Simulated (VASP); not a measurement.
# LaTl (Pm-3m) in VASP: notebook

Runs on LaTl. Level: PBEsol. Tasks: single point, relaxation of cell and atoms.

Everything below comes from runs of VASP 6.6.1. Logs are shortened: lines on timing, memory, paths and dates and some standing lists are left out, and cuts for length are marked.

## Step 1: Starting point

The structure is cubic, space group Pm-3m (No. 221). Conventional cell: a = 3.920 Å, b = 3.920 Å, c = 3.920 Å, α = 90.00°, β = 90.00°, γ = 90.00°. La (site symmetry m-3m) has 8 Tl at 3.39 Å as nearest neighbours. Tl (site symmetry m-3m) has 8 La at 3.39 Å as nearest neighbours.

## Step 2: Single point, PBEsol

Input file INCAR:

```
SYSTEM = LaTl
PREC = Accurate ; ENCUT = 520
EDIFF = 1E-6 ; ISMEAR = 0
SIGMA = 0.1 ; LREAL = .False.
LASPH = .True. ; NELM = 100
ALGO = Normal ; ISIF = 2
LWAVE = .False. ; LCHARG = .False.
GGA = PS ; NBANDS = 19
```

Input file KPOINTS:

```
Automatic mesh
0
Gamma
  10 10 10
  0 0 0
```

Input file POSCAR:

```
LaTl
1.0
    3.9198133416      0.0000000000      0.0000000000
    0.0000000000      3.9198133416      0.0000000000
    0.0000000000      0.0000000000      3.9198133416
La Tl
1 1
Direct
    0.0000000000      0.0000000000      0.0000000000
    0.5000000000      0.5000000000      0.5000000000
```

Potentials or basis: VASP PAW PBE potentials, release 64 (La, Tl_d).

Run with:

```bash
> cat potpaw_PBE.64/La/POTCAR potpaw_PBE.64/Tl_d/POTCAR > POTCAR
> mpirun -np 1 vasp_std > vasp.out
```

OUTCAR:

```text
SYSTEM = LaTl
   PREC = Accurate
   ENCUT = 520
   EDIFF = 1E-6
   ISMEAR = 0
   LREAL = .False.
   LASPH = .True.
   NELM = 100
   ISIF = 2
   GGA = PS

 ion  position               nearest neighbor table
   1  0.000  0.000  0.000-   2 3.39   2 3.39   2 3.39   2 3.39   2 3.39   2 3.39   2 3.39   2 3.39

   2  0.500  0.500  0.500-   1 3.39   1 3.39   1 3.39   1 3.39   1 3.39   1 3.39   1 3.39   1 3.39

  LATTYP: Found a simple cubic cell.
 ALAT       =     3.9198133416

  Lattice vectors:

 A1 = (   3.9198133416,   0.0000000000,   0.0000000000)
 A2 = (   0.0000000000,   3.9198133416,   0.0000000000)
 A3 = (   0.0000000000,   0.0000000000,   3.9198133416)

Analysis of symmetry for initial positions (statically):
=====================================================================
 Subroutine PRICEL returns:
 Original cell was already a primitive cell.

 Routine SETGRP: Setting up the symmetry group for a
 simple cubic supercell.

 Subroutine GETGRP returns: Found 48 space group operations
 (whereof 48 operations were pure point group operations)
 out of a pool of 48 trial point group operations.

The static configuration has the point symmetry O_h .

Analysis of symmetry for dynamics (positions and initial velocities):
=====================================================================
 Subroutine PRICEL returns:
 Original cell was already a primitive cell.

 Routine SETGRP: Setting up the symmetry group for a
 simple cubic supercell.

 Subroutine GETGRP returns: Found 48 space group operations
 (whereof 48 operations were pure point group operations)
 out of a pool of 48 trial point group operations.

The dynamic configuration has the point symmetry O_h .

 Subroutine INISYM returns: Found 48 space group operations
 (whereof 48 operations are pure point group operations),
 and found     1 'primitive' translations

----------------------------------------------------------------------------------------

                                     Primitive cell

  volume of cell :      60.2277

  direct lattice vectors                    reciprocal lattice vectors
     3.919813342  0.000000000  0.000000000     0.255114189  0.000000000  0.000000000
     0.000000000  3.919813342  0.000000000     0.000000000  0.255114189  0.000000000
     0.000000000  0.000000000  3.919813342     0.000000000  0.000000000  0.255114189

  length of vectors
     3.919813342  3.919813342  3.919813342     0.255114189  0.255114189  0.255114189

  position of ions in fractional coordinates (direct lattice)
     0.000000000  0.000000000  0.000000000
     0.500000000  0.500000000  0.500000000

  ion indices of the primitive-cell ions
   primitive index   ion index
                 1           1
                 2           2

----------------------------------------------------------------------------------------

 KPOINTS: Automatic mesh

Automatic generation of k-mesh.
 Grid dimensions read from file:
 generate k-points for:   10   10   10

 Generating k-lattice:

  Cartesian coordinates                     Fractional coordinates (reciprocal lattice)
     0.025511419  0.000000000  0.000000000     0.100000000  0.000000000  0.000000000
     0.000000000  0.025511419  0.000000000     0.000000000  0.100000000  0.000000000
     0.000000000  0.000000000  0.025511419     0.000000000  0.000000000  0.100000000

  Length of vectors
     0.025511419  0.025511419  0.025511419

  Shift w.r.t. Gamma in fractional coordinates (k-lattice)
     0.000000000  0.000000000  0.000000000

 Subroutine IBZKPT returns following result:
 ===========================================

 Found     56 irreducible k-points:

 Following reciprocal coordinates:
            Coordinates               Weight
  0.000000  0.000000  0.000000      1.000000
  0.100000  0.000000  0.000000      6.000000
  0.200000  0.000000  0.000000      6.000000
  0.300000  0.000000  0.000000      6.000000
  0.400000  0.000000  0.000000      6.000000
  0.500000  0.000000  0.000000      3.000000
[... 16 lines left out ...]
  0.200000  0.100000  0.100000     24.000000
  0.300000  0.100000  0.100000     24.000000
 [... further k-points ...]
   k-points           NKPTS =     56   k-points in BZ     NKDIM =     56   number of bands    NBANDS=     19
   number of dos      NEDOS =    301   number of ions     NIONS =      2
   total plane-waves  NPLWV =  27000
   dimension x,y,z NGX =    30 NGY =   30 NGZ =   30
   dimension x,y,z NGXF=    60 NGYF=   60 NGZF=   60
   ions per type =               1   1
   NGX,Y,Z   is equivalent  to a cutoff of  12.72, 12.72, 12.72 a.u.
   NGXF,Y,Z  is equivalent  to a cutoff of  25.45, 25.45, 25.45 a.u.
 SYSTEM =  LaTl
   PREC   = accura    normal or accurate (medium, high low for compatibility)
   ISTART =      0    job   : 0-new  1-cont  2-samecut
   ICHARG =      2    charge: 1-file 2-atom 10-const
   ISPIN  =      1    spin polarized calculation?
   LNONCOLLINEAR =      F non collinear calculations
   LSORBIT =      F    spin-orbit coupling
   LASPH  =      T    aspherical Exc in radial PAW
   ENCUT  =  520.0 eV  38.22 Ry    6.18 a.u.   7.29  7.29  7.29*2*pi/ulx,y,z
   NELM   =    100;   NELMIN=  2; NELMDL= -5     # of ELM steps
   EDIFF  = 0.1E-05   stopping-criterion for ELM
   LREAL  =      F    real-space projection
   EDIFFG = 0.1E-04   stopping-criterion for IOM
   NSW    =      0    number of steps for IOM
   IBRION =     -1    ionic relax: 0-MD 1-quasi-New 2-CG
   NFREE  =      0    steps in history (QN), initial steepest desc. (CG)
   ISIF   =      2    stress and relaxation
   ISYM   =      2    0-nonsym 1-usesym 2-fastsym
   POTIM  = 0.5000    time-step for ionic-motion
   TEBEG  =    0.0;   TEEND  =   0.0 temperature during run
   PSTRESS=    0.0 pullay stress
   NELECT =      24.0000    total number of electrons
   NUPDOWN=      -1.0000    fix difference up-down
   EMIN   =  10.00;   EMAX   =-10.00  energy-range for DOS
   EFERMI =   0.00;   METHOD = LEGACY
   ISMEAR =     0;   SIGMA  =   0.10  broadening in eV -4-tet -1-fermi 0-gaus
   EFERMI_NEDOS =   21; number of points for ismear=-14 and -15
   IALGO  =     38    algorithm
   IMIX   =      4    mixing-type and parameters
     AMIX     =   0.40;   BMIX     =  1.00
     AMIX_MAG =   1.60;   BMIX_MAG =  1.00
  volume/ion in A,a.u.               =      30.11       203.22
  Fermi-wavevector in a.u.,A,eV,Ry     =   1.204703  2.276558 19.746250  1.451308
  Thomas-Fermi vector in A             =   2.340420
   LORBIT       =      0    0 simple, 1 ext, 2 COOP (PROOUT), +10 PAW based schemes
   GGA     = PS    functional components
   LHFCALC =     F    Hartree Fock is set to
   AEXX    =    0.0000 exact exchange contribution
   IVDW    =     0    specifies the selected vdW correction
   LEPSILON=     F    determine dielectric tensor
   LRPA    =     F    only Hartree local field effects (RPA)
 non-spin polarized calculation
 Gauss-broadening in eV      SIGMA  =   0.10
  energy-cutoff  :      520.00
  volume of cell :       60.23
 maximum number of plane-waves:      1647
 NGX is ok and might be reduce to    30
   NGX = 15   NGY = 15   NGZ = 15

 number of electron      23.9999997 magnetization

 Free energy of the ion-electron system (eV)
  ---------------------------------------------------
  ext. energy  EPLUGINS =         0.00000000
  ---------------------------------------------------
  free energy    TOTEN  =        -8.91072897 eV

  energy without entropy =       -8.90308103  energy(sigma->0) =       -8.90690500

 E-fermi :   8.0349     XC(G=0): -10.3828

 val. band max:        7.9846561334   @ k =   0.5000   0.0000   0.0000
 cond. band min:       8.0509976632   @ k =   0.4000   0.1000   0.0000
 fundamental gap:      0.0663415299
 Fermi energy:         8.0349414826

 k-point     1 :       0.0000    0.0000    0.0000
  band No.  band energies     occupation
      1     -24.8516      2.00000
      2      -8.3307      2.00000
      3      -8.3307      2.00000
      4      -8.3307      2.00000
      5      -3.3318      2.00000
      6      -3.3318      2.00000
[... 11 lines left out ...]
     18       9.8547      0.00000
     19      10.0553      0.00000

 k-point     2 :       0.1000    0.0000    0.0000
  band No.  band energies     occupation
      1     -24.8476      2.00000
      2      -8.3967      2.00000
      3      -8.3281      2.00000
      4      -8.3281      2.00000
      5      -3.3289      2.00000
      6      -3.3086      2.00000
[... 11 lines left out ...]
     18       9.8614      0.00000
     19      10.0547      0.00000

 k-point     3 :       0.2000    0.0000    0.0000
  band No.  band energies     occupation
      1     -24.8370      2.00000
      2      -8.5634      2.00000
      3      -8.3214      2.00000
      4      -8.3214      2.00000
      5      -3.3213      2.00000
      6      -3.2479      2.00000
[... 11 lines left out ...]
     18       9.8830      0.00000
     19      10.0531      0.00000

 k-point     4 :       0.3000    0.0000    0.0000
  band No.  band energies     occupation
      1     -24.8239      2.00000
      2      -8.7582      2.00000
      3      -8.3131      2.00000
      4      -8.3131      2.00000
      5      -3.3120      2.00000
      6      -3.1734      2.00000
[... 11 lines left out ...]
     18       9.9137      0.00000
     19      10.0513      0.00000

 k-point     5 :       0.4000    0.0000    0.0000
  band No.  band energies     occupation
      1     -24.8132      2.00000
      2      -8.9080      2.00000
      3      -8.3064      2.00000
      4      -8.3064      2.00000
      5      -3.3043      2.00000
      6      -3.1672      2.00000
[... 11 lines left out ...]
     18       9.9386      0.00000
     19      10.0500      0.00000
[... 334 lines left out ...]
      2      -8.8111      2.00000
      3      -8.8111      2.00000
      4      -8.2188      2.00000
      5      -3.3255      2.00000
      6      -3.2599      2.00000
[... 11 lines left out ...]
     18      10.1958      0.00000
     19      10.2024      0.00000

 k-point    22 :       0.1000    0.1000    0.1000
  band No.  band energies     occupation
      1     -24.8396      2.00000
      2      -8.4096      2.00000
      3      -8.3778      2.00000
      4      -8.3778      2.00000
      5      -3.2941      2.00000
      6      -3.2941      2.00000
[... 11 lines left out ...]
     18       9.8815      0.00000
     19      10.0513      0.00000

 k-point    23 :       0.2000    0.1000    0.1000
  band No.  band energies     occupation
      1     -24.8292      2.00000
      2      -8.5520      2.00000
      3      -8.3803      2.00000
      4      -8.3706      2.00000
      5      -3.2892      2.00000
      6      -3.2363      2.00000
[... 11 lines left out ...]
     18       9.9038      0.00000
     19      10.0468      0.00000

 k-point    24 :       0.3000    0.1000    0.1000
  band No.  band energies     occupation
      1     -24.8163      2.00000
      2      -8.7384      2.00000
      3      -8.3633      2.00000
      4      -8.3617      2.00000
      5      -3.2827      2.00000
      6      -3.2057      2.00000
[... 11 lines left out ...]
     18       9.9361      0.00000
     19      10.0494      0.00000

 [... further k-points ...]
[... 5 lines left out ...]
  --------------------------------------------------------------------------------------
  -------------------------------------------------------------------------------------
  Total       -0.0312072     -0.0312072     -0.0312072     -0.0000000      0.0000000     -0.0000000
  in kB       -0.8301745     -0.8301745     -0.8301745     -0.0000000      0.0000000     -0.0000000
  external PRESSURE =      -0.8301745 kB  Pullay stress =       0.0000000 kB

 VOLUME and BASIS-vectors are now :
 -----------------------------------------------------------------------------
  energy-cutoff  :      520.00
  volume of cell :       60.23
      direct lattice vectors                 reciprocal lattice vectors
     3.919813342  0.000000000  0.000000000     0.255114189  0.000000000  0.000000000
     0.000000000  3.919813342  0.000000000     0.000000000  0.255114189  0.000000000
     0.000000000  0.000000000  3.919813342     0.000000000  0.000000000  0.255114189

 POSITION                                       TOTAL-FORCE (eV/Angst)
 -----------------------------------------------------------------------------------
      0.00000      0.00000      0.00000         0.000000      0.000000      0.000000
      1.95991      1.95991      1.95991         0.000000      0.000000      0.000000
 -----------------------------------------------------------------------------------
    total drift:                                0.000000      0.000000      0.000000

  FREE ENERGIE OF THE ION-ELECTRON SYSTEM (eV)
  ---------------------------------------------------
  free  energy   TOTEN  =        -8.9107289688 eV

  energy  without entropy=       -8.9030810306  energy(sigma->0) =       -8.90690500
```

Run time: 32 s. Hardware: 1 thread of Intel Xeon 6975P-C (Granite Rapids), shared host; peak memory 0.23 GiB.

Results:

| Property | Result |
| --- | --- |
| Free energy | -8.9107 eV |
| Pressure | -0.1 GPa |
| Band gap on the k mesh | none (metal or under the smearing width) |

Caveat: the PAW data sets were made with another functional, which shifts forces and pressure a little. Spin-orbit coupling is left out, which matters for the levels of La, Tl.

## Step 3: Relaxation of cell and atoms, PBEsol

This run uses another cell than the first one, of 30.49 Å³/atom, 1.012 times its volume.

Input file INCAR:

```
SYSTEM = LaTl
  PREC = Accurate
  ENCUT = 600
  EDIFF = 1E-6
  ISMEAR = 0
  SIGMA = 0.1
  LREAL = .FALSE.
  LASPH = .TRUE.
  NELM = 100
  ALGO = Normal
  ISIF = 3
  LWAVE = .FALSE.
  LCHARG = .FALSE.
  GGA = PS
  IBRION = 2
  NSW = 100
  EDIFFG = -0.005
```

Input file KPOINTS:

```
regular mesh
0
G
  10 10 10
  0 0 0
```

Input file POSCAR:

```
LaTl
1.0
    3.9360000000      0.0000000000      0.0000000000
    0.0000000000      3.9360000000      0.0000000000
    0.0000000000      0.0000000000      3.9360000000
La Tl
1 1
Direct
    0.0000000000      0.0000000000      0.0000000000
    0.5000000000      0.5000000000      0.5000000000
```

Potentials or basis: VASP PAW PBE potentials, release 64 (La, Tl_d).

Run with:

```bash
> cat potpaw_PBE.64/La/POTCAR potpaw_PBE.64/Tl_d/POTCAR > POTCAR
> mpirun -np 1 vasp_std > vasp.out
```

OUTCAR:

```text
SYSTEM = LaTl
   PREC = Accurate
   ENCUT = 600
   EDIFF = 1E-6
   ISMEAR = 0
   LREAL = .FALSE.
   LASPH = .TRUE.
   NELM = 100
   ISIF = 3
   GGA = PS
   IBRION = 2
   NSW = 100
   EDIFFG = -0.005

 ion  position               nearest neighbor table
   1  0.000  0.000  0.000-   2 3.41   2 3.41   2 3.41   2 3.41   2 3.41   2 3.41   2 3.41   2 3.41

   2  0.500  0.500  0.500-   1 3.41   1 3.41   1 3.41   1 3.41   1 3.41   1 3.41   1 3.41   1 3.41

  LATTYP: Found a simple cubic cell.
 ALAT       =     3.9360000000

  Lattice vectors:

 A1 = (   3.9360000000,   0.0000000000,   0.0000000000)
 A2 = (   0.0000000000,   3.9360000000,   0.0000000000)
 A3 = (   0.0000000000,   0.0000000000,   3.9360000000)

Analysis of symmetry for initial positions (statically):
=====================================================================
 Subroutine PRICEL returns:
 Original cell was already a primitive cell.

 Routine SETGRP: Setting up the symmetry group for a
 simple cubic supercell.

 Subroutine GETGRP returns: Found 48 space group operations
 (whereof 48 operations were pure point group operations)
[... 170 lines left out ...]

  FORCE on cell =-STRESS in cart. coord.  units (eV):
  Direction    XX          YY          ZZ          XY          YZ          ZX
  --------------------------------------------------------------------------------------
  -------------------------------------------------------------------------------------
  Total       -0.2662248     -0.2662248     -0.2662248      0.0000000      0.0000000     -0.0000000
  in kB       -6.9950981     -6.9950981     -6.9950981      0.0000000      0.0000000     -0.0000000
  external PRESSURE =      -6.9950981 kB  Pullay stress =       0.0000000 kB
[... 59 lines left out ...]
--------------------------------------- Ionic step        3  -------------------------------------------

 number of electron      23.9999996 magnetization

 Free energy of the ion-electron system (eV)
  ---------------------------------------------------
  ext. energy  EPLUGINS =         0.00000000
  ---------------------------------------------------
  free energy    TOTEN  =        -8.91103710 eV

  energy without entropy =       -8.90338161  energy(sigma->0) =       -8.90720935

 E-fermi :   8.0419     XC(G=0): -10.3858

 val. band max:        7.9909767507   @ k =   0.5000   0.0000   0.0000
 cond. band min:       8.0575636671   @ k =   0.4000   0.1000   0.0000
 fundamental gap:      0.0665869164
 Fermi energy:         8.0418850500

 k-point     1 :       0.0000    0.0000    0.0000
  band No.  band energies     occupation
      1     -24.8422      2.00000
      2      -8.3231      2.00000
      3      -8.3231      2.00000
      4      -8.3231      2.00000
      5      -3.3255      2.00000
      6      -3.3255      2.00000
[... 433 lines left out ...]
      3      -8.3558      2.00000
      4      -8.3542      2.00000
      5      -3.2763      2.00000
      6      -3.1991      2.00000
[... 8 lines left out ...]
     15       9.6263      0.00000
     16       9.8752      0.00000

 [... further k-points ...]
[... 5 lines left out ...]
  --------------------------------------------------------------------------------------
  -------------------------------------------------------------------------------------
  Total       -0.0066373     -0.0066373     -0.0066373      0.0000000     -0.0000000      0.0000000
  in kB       -0.1766873     -0.1766873     -0.1766873      0.0000000     -0.0000000      0.0000000
  external PRESSURE =      -0.1766873 kB  Pullay stress =       0.0000000 kB
[... 17 lines left out ...]
  FREE ENERGIE OF THE ION-ELECTRON SYSTEM (eV)
  ---------------------------------------------------
  free  energy   TOTEN  =        -8.9110371010 eV

  energy  without entropy=       -8.9033816063  energy(sigma->0) =       -8.90720935

 reached required accuracy - stopping structural energy minimisation
```

Run time: 59 s. Hardware: 1 thread of Intel Xeon 6975P-C (Granite Rapids), shared host; peak memory 0.24 GiB.

What came out:

| Quantity | Value |
| --- | --- |
| Free energy | -8.9110 eV |
| Relaxed volume | 30.09 Å³/atom |
| Relaxed cell | a = 3.919 Å, b = 3.919 Å, c = 3.919 Å, α = 90.00°, β = 90.00°, γ = 90.00° |
| Space group after relaxing (to 0.05 Å) | Pm-3m (No. 221) |
| Energy gained by relaxing | 0.9 meV/atom |
| Ionic steps | 3 |
| Pressure after relaxing | 0.0 GPa |
| Band gap on the k mesh | none (metal or under the smearing width) |

Step by step:
| step | energy change (eV) | largest force (eV/Å) | pressure (GPa) | volume (Å³) |
| --- | --- | --- | --- | --- |
| 1 | 0.0000 | 0.0000 | -0.70 | 60.98 |
| 2 | -0.0013 | 0.0000 | 0.35 | 59.81 |
| 3 | -0.0017 | 0.0000 | -0.02 | 60.19 |

Final structure:
```
La Tl
1.0
     3.91891    0.00000    0.00000
     0.00000    3.91891    0.00000
     0.00000    0.00000    3.91891
La Tl
1 1
Direct
  0.00000 0.00000 0.00000
  0.50000 0.50000 0.50000
```

Caveat: the PAW data sets were made with another functional, which shifts forces and pressure a little.

[end of part 1 of 2]
